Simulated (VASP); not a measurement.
# Ta3Ru2 (Cm) in VASP: single point with PBEsol

Aim: the single point of Ta3Ru2 with PBEsol.

Everything below comes from runs of VASP 6.6.1. Logs are shortened: lines on timing, memory, paths and dates and some standing lists are left out, and cuts for length are marked.

### 1 The cell of the first run

Symmetry: Cm, No. 8, monoclinic system. Conventional cell: a = 4.510 Å, b = 4.510 Å, c = 15.708 Å, α = 90.00°, β = 95.49°, γ = 90.00°. Within 3.7 Å of Ta (site symmetry m) lie 4 Ru at 2.78 Å and 10 Ta at 2.79 to 3.61 Å. Within 2.4 Å of Ta (site symmetry m) lie 1 Ta at 1.80 Å. Ta (site symmetry m) has 8 Ru at 2.71 to 2.72 Å and 6 Ta at 3.05 to 3.19 Å within 3.6 Å. Ta (site symmetry m) has 8 Ru at 2.72 Å and 6 Ta at 3.05 to 3.19 Å within 3.6 Å. Ta (site symmetry m) has 8 Ru at 2.71 to 2.72 Å and 6 Ta at 3.05 to 3.19 Å within 3.6 Å. Within 2.4 Å of Ta (site symmetry m) lie 1 Ta at 1.80 Å. Within 3.6 Å of Ru (site symmetry m) lie 9 Ta at 2.71 to 3.59 Å and 5 Ru at 3.03 to 3.19 Å. Ru (site symmetry m) has 8 Ta at 2.72 Å and 6 Ru at 3.03 to 3.19 Å within 3.6 Å.

### 2 Single point, PBEsol (the part above a cut slid along it)

File INCAR:

```
SYSTEM = Ta3Ru2
  PREC = Accurate
  ENCUT = 500
  EDIFF = 1E-6
  ISMEAR = 0
  SIGMA = 0.15
  LREAL = .FALSE.
  LASPH = .TRUE.
  NELM = 120
  ALGO = Normal
  ISIF = 2
  LWAVE = .FALSE.
  LCHARG = .FALSE.
  GGA = PS
  NBANDS = 72
  GGA_COMPAT = .FALSE.
```

File KPOINTS:

```
Automatic mesh
0
G
  12 12 3
  0 0 0
```

File POSCAR:

```
Ta3Ru2
1.0
   -3.1889496264      0.0000000000      0.0000000000
    0.0000000000     -3.1889496264      0.0000000000
   -1.0628769105      1.0628769105     15.6359032188
Ta Ru
6 4
Direct
    0.7190926942      0.2809073058      0.8428061979
    0.9825371458      0.0174628542      0.0523938021
    0.9158909377      1.0841090623      0.2523524220
    0.8508149200      1.1491850800      0.4476000000
    0.7857389023      1.2142610977      0.6428475780
    0.1841649200      0.8158350800      0.9476000000
    0.4478822869      0.5521177131      0.1563687761
    0.3832810230      0.6167189770      0.3501919502
    0.3183488170      0.6816511830      0.5450080498
    0.2537475531      0.7462524469      0.7388312239
```

Potentials or basis: VASP PAW PBE potentials, release 64 (Ta_pv, Ru_pv).

On the command line:

```console
$ cat potpaw_PBE.64/Ta_pv/POTCAR potpaw_PBE.64/Ru_pv/POTCAR > POTCAR
$ mpirun -np 1 vasp_std > vasp.out
```

OUTCAR:

```text
SYSTEM = Ta3Ru2
   PREC = Accurate
   ENCUT = 500
   EDIFF = 1E-6
   ISMEAR = 0
   LREAL = .FALSE.
   LASPH = .TRUE.
   NELM = 120
   ISIF = 2
   GGA = PS

 ion  position               nearest neighbor table
   1  0.719  0.281  0.843-  10 2.78  10 2.78  10 2.78  10 2.78   6 2.79   6 2.79   6 2.79   6 2.79
                             5 3.13   2 3.61
   2  0.983  0.017  0.052-   6 1.80   7 2.78   7 2.78   7 2.78   7 2.78   3 3.13   6 3.17   6 3.17
                             1 3.61
   3  0.916  0.084  0.252-   7 2.71   7 2.71   7 2.71   7 2.71   8 2.72   8 2.72   8 2.72   8 2.72
                             4 3.05   2 3.13
   4  0.851  0.149  0.448-   8 2.72   9 2.72   8 2.72   9 2.72   8 2.72   9 2.72   9 2.72   8 2.72
                             5 3.05   3 3.05
   5  0.786  0.214  0.643-  10 2.71  10 2.71  10 2.71  10 2.71   9 2.72   9 2.72   9 2.72   9 2.72
                             4 3.05   1 3.13
   6  0.184  0.816  0.948-   2 1.80   1 2.79   1 2.79   1 2.79   1 2.79   2 3.17   2 3.17  10 3.26

   7  0.448  0.552  0.156-   3 2.71   3 2.71   3 2.71   3 2.71   2 2.78   2 2.78   2 2.78   2 2.78
                             8 3.03
   8  0.383  0.617  0.350-   4 2.72   4 2.72   4 2.72   4 2.72   3 2.72   3 2.72   3 2.72   3 2.72
                             7 3.03   9 3.05
   9  0.318  0.682  0.545-   4 2.72   4 2.72   4 2.72   4 2.72   5 2.72   5 2.72   5 2.72   5 2.72
                            10 3.03   8 3.05
  10  0.254  0.746  0.739-   5 2.71   5 2.71   5 2.71   5 2.71   1 2.78   1 2.78   1 2.78   1 2.78
                             9 3.03   6 3.26

 -----------------------------------------------------------------------------
|                                                                             |
|           W    W    AA    RRRRR   N    N  II  N    N   GGGG   !!!           |
|           W    W   A  A   R    R  NN   N  II  NN   N  G    G  !!!           |
|           W    W  A    A  R    R  N N  N  II  N N  N  G       !!!           |
|           W WW W  AAAAAA  RRRRR   N  N N  II  N  N N  G  GGG   !            |
|           WW  WW  A    A  R   R   N   NN  II  N   NN  G    G                |
|           W    W  A    A  R    R  N    N  II  N    N   GGGG   !!!           |
|                                                                             |
|     The distance between some ions is very small. Please check the          |
|     nearest-neighbor list in the OUTCAR file.                               |
|     I HOPE YOU KNOW WHAT YOU ARE DOING!                                     |
|                                                                             |
 -----------------------------------------------------------------------------

  LATTYP: Found a base centered monoclinic cell.
 ALAT       =     4.5098558114
 B/A-ratio  =     1.0000000000
 C/A-ratio  =     3.4830355038
 COS(beta)  =    -0.0956923924

  Lattice vectors:

 A1 = (   0.0000000000,  -3.1889496264,   0.0000000000)
 A2 = (   3.1889496264,   0.0000000000,   0.0000000000)
 A3 = (  -1.0628769105,   1.0628769105,  15.6359032188)

Analysis of symmetry for initial positions (statically):
=====================================================================
 Subroutine PRICEL returns:
 Original cell was already a primitive cell.

 Routine SETGRP: Setting up the symmetry group for a
 base centered monoclinic supercell.

 Subroutine GETGRP returns: Found  2 space group operations
 (whereof  2 operations were pure point group operations)
 out of a pool of  4 trial point group operations.

The static configuration has the point symmetry C_1h.

Analysis of symmetry for dynamics (positions and initial velocities):
=====================================================================
 Subroutine PRICEL returns:
 Original cell was already a primitive cell.

 Routine SETGRP: Setting up the symmetry group for a
 base centered monoclinic supercell.

 Subroutine GETGRP returns: Found  2 space group operations
 (whereof  2 operations were pure point group operations)
 out of a pool of  4 trial point group operations.

The dynamic configuration has the point symmetry C_1h.

 Subroutine INISYM returns: Found  2 space group operations
 (whereof  2 operations are pure point group operations),
 and found     1 'primitive' translations

----------------------------------------------------------------------------------------

[... 38 lines left out ...]

 KPOINTS: Automatic mesh

Automatic generation of k-mesh.
 Grid dimensions read from file:
 generate k-points for:   12   12    3

 Generating k-lattice:

  Cartesian coordinates                     Fractional coordinates (reciprocal lattice)
    -0.026131906  0.000000000 -0.001776360     0.083333333  0.000000000 -0.000000000
     0.000000000 -0.026131906  0.001776360     0.000000000  0.083333333  0.000000000
     0.000000000  0.000000000  0.021318457     0.000000000  0.000000000  0.333333333

  Length of vectors
     0.026192212  0.026192212  0.021318457

  Shift w.r.t. Gamma in fractional coordinates (k-lattice)
     0.000000000  0.000000000  0.000000000

 Subroutine IBZKPT returns following result:
 ===========================================

 Found    121 irreducible k-points:

 Following reciprocal coordinates:
            Coordinates               Weight
  0.000000  0.000000  0.000000      1.000000
  0.083333  0.000000  0.000000      4.000000
  0.166667  0.000000  0.000000      4.000000
  0.250000  0.000000 -0.000000      4.000000
  0.333333  0.000000 -0.000000      4.000000
  0.416667  0.000000  0.000000      4.000000
[... 16 lines left out ...]
  0.500000  0.166667 -0.000000      4.000000
 -0.416667  0.166667  0.000000      4.000000
 [... further k-points ...]
   k-points           NKPTS =    121   k-points in BZ     NKDIM =    121   number of bands    NBANDS=     72
   number of dos      NEDOS =    301   number of ions     NIONS =     10
   total plane-waves  NPLWV =  69120
   dimension x,y,z NGX =    24 NGY =   24 NGZ =  120
   dimension x,y,z NGXF=    48 NGYF=   48 NGZF=  240
   ions per type =               6   4
   NGX,Y,Z   is equivalent  to a cutoff of  12.51, 12.51, 12.70 a.u.
   NGXF,Y,Z  is equivalent  to a cutoff of  25.02, 25.02, 25.40 a.u.
 SYSTEM =  Ta3Ru2
   PREC   = accura    normal or accurate (medium, high low for compatibility)
   ISTART =      0    job   : 0-new  1-cont  2-samecut
   ICHARG =      2    charge: 1-file 2-atom 10-const
   ISPIN  =      1    spin polarized calculation?
   LNONCOLLINEAR =      F non collinear calculations
   LSORBIT =      F    spin-orbit coupling
   LASPH  =      T    aspherical Exc in radial PAW
   ENCUT  =  500.0 eV  36.75 Ry    6.06 a.u.   5.81  5.81 28.64*2*pi/ulx,y,z
   NELM   =    120;   NELMIN=  2; NELMDL= -5     # of ELM steps
   EDIFF  = 0.1E-05   stopping-criterion for ELM
   LREAL  =      F    real-space projection
[... 7 lines left out ...]
   TEBEG  =    0.0;   TEEND  =   0.0 temperature during run
   PSTRESS=    0.0 pullay stress
   NELECT =     122.0000    total number of electrons
   NUPDOWN=      -1.0000    fix difference up-down
   EMIN   =  10.00;   EMAX   =-10.00  energy-range for DOS
   EFERMI =   0.00;   METHOD = LEGACY
   ISMEAR =     0;   SIGMA  =   0.15  broadening in eV -4-tet -1-fermi 0-gaus
   EFERMI_NEDOS =   21; number of points for ismear=-14 and -15
   IALGO  =     38    algorithm
   IMIX   =      4    mixing-type and parameters
     AMIX     =   0.40;   BMIX     =  1.00
     AMIX_MAG =   1.60;   BMIX_MAG =  1.00
  volume/ion in A,a.u.               =      15.90       107.30
  Fermi-wavevector in a.u.,A,eV,Ry     =   1.498725  2.832180 30.561097  2.246177
  Thomas-Fermi vector in A             =   2.610447
   LORBIT       =      0    0 simple, 1 ext, 2 COOP (PROOUT), +10 PAW based schemes
   GGA     = PS    functional components
   LHFCALC =     F    Hartree Fock is set to
   AEXX    =    0.0000 exact exchange contribution
   IVDW    =     0    specifies the selected vdW correction
   LEPSILON=     F    determine dielectric tensor
   LRPA    =     F    only Hartree local field effects (RPA)
 non-spin polarized calculation
 Gauss-broadening in eV      SIGMA  =   0.15
  energy-cutoff  :      500.00
  volume of cell :      159.01
 maximum number of plane-waves:      4077
   NGX = 11   NGY = 11   NGZ = 57

 number of electron     122.0000003 magnetization

 Free energy of the ion-electron system (eV)
  ---------------------------------------------------
  ext. energy  EPLUGINS =         0.00000000
  ---------------------------------------------------
  free energy    TOTEN  =      -109.66948010 eV

  energy without entropy =     -109.54023371  energy(sigma->0) =     -109.60485690

 E-fermi :   8.6948     XC(G=0): -13.3099

 val. band max:        8.6946204380   @ k =   0.4167   0.2500   0.0000
 cond. band min:       8.6963874217   @ k =   0.3333   0.4167   0.3333
 fundamental gap:      0.0017669837
 Fermi energy:         8.6947609734

 k-point     1 :       0.0000    0.0000    0.0000
  band No.  band energies     occupation
      1     -34.5282      2.00000
      2     -34.4584      2.00000
      3     -34.4572      2.00000
      4     -34.4550      2.00000
      5     -34.4401      2.00000
      6     -34.4387      2.00000
[... 1789 lines left out ...]
     71      10.2832      0.00000
     72      10.5063      0.00000

 [... further k-points ...]

------------------------ aborting loop because EDIFF is reached ----------------------------------------

  FORCE on cell =-STRESS in cart. coord.  units (eV):
  Direction    XX          YY          ZZ          XY          YZ          ZX
  --------------------------------------------------------------------------------------
  -------------------------------------------------------------------------------------
  Total        2.8913253      2.8913253     48.6019214     -5.0176583    -16.0117634     16.0117610
  in kB       29.1332708     29.1332708    489.7176194    -50.5584063   -161.3360627    161.3360383
  external PRESSURE =     182.6613870 kB  Pullay stress =       0.0000000 kB

 VOLUME and BASIS-vectors are now :
 -----------------------------------------------------------------------------
  energy-cutoff  :      500.00
  volume of cell :      159.01
      direct lattice vectors                 reciprocal lattice vectors
    -3.188949626  0.000000000  0.000000000    -0.313582877  0.000000000 -0.021316325
     0.000000000 -3.188949626  0.000000000     0.000000000 -0.313582877  0.021316325
    -1.062876910  1.062876910 15.635903219     0.000000000  0.000000000  0.063955372

 POSITION                                       TOTAL-FORCE (eV/Angst)
 -----------------------------------------------------------------------------------
     -3.18895     -0.00000     13.17804        -0.003957      0.003957     -1.755976
     -3.18895      0.00000      0.81922         9.994298     -9.994298     27.002160
     -3.18895     -0.00000      3.94576        -0.033284      0.033284     -0.216746
     -3.18895      0.00000      6.99863         0.012944     -0.012944     -0.065410
     -3.18895      0.00000     10.05150         0.054100     -0.054100      0.257301
     -1.59447     -1.59447     14.81658        -9.807413      9.807413    -26.745119
     -1.59447     -1.59447      2.44497        -0.090501      0.090501      1.186405
     -1.59447     -1.59447      5.47557        -0.028851      0.028851      0.071324
     -1.59447     -1.59447      8.52169         0.011783     -0.011783      0.048565
     -1.59447     -1.59447     11.55229        -0.109118      0.109118      0.217496
 -----------------------------------------------------------------------------------
    total drift:                                0.000102     -0.000102     -0.000087

  FREE ENERGIE OF THE ION-ELECTRON SYSTEM (eV)
  ---------------------------------------------------
  free  energy   TOTEN  =      -109.6694800986 eV

  energy  without entropy=     -109.5402337084  energy(sigma->0) =     -109.60485690
```

It took 20 min on 1 thread of Intel Xeon 6975P-C (Granite Rapids), shared host; peak memory 0.92 GiB.

What came out:

| Property | Result |
| --- | --- |
| Free energy | -109.6695 eV |
| Pressure | 18.3 GPa |
| Largest force | 30.478 eV/Å |
| Band gap on the k mesh | zero (bands 61 and 62 overlap by 0.43 eV) |

Forces in eV/Å, atoms in the order of the input:
```
Ta   -0.004   0.004  -1.756
Ta    9.994  -9.994  27.002
Ta   -0.033   0.033  -0.217
Ta    0.013  -0.013  -0.065
Ta    0.054  -0.054   0.257
Ta   -9.807   9.807 -26.745
Ru   -0.091   0.091   1.186
Ru   -0.029   0.029   0.071
Ru    0.012  -0.012   0.049
Ru   -0.109   0.109   0.217
```

Caveat: the cell differs from its parent crystal (the part above a cut slid along it); atoms lie so close that the PAW spheres overlap strongly, which falsifies energies and pressures; the stress differs along the axes, from 3 to 49 GPa; the PAW data sets were made with another functional, which shifts forces and pressure a little; spin-orbit coupling is left out, which moves the levels of the heavy elements.
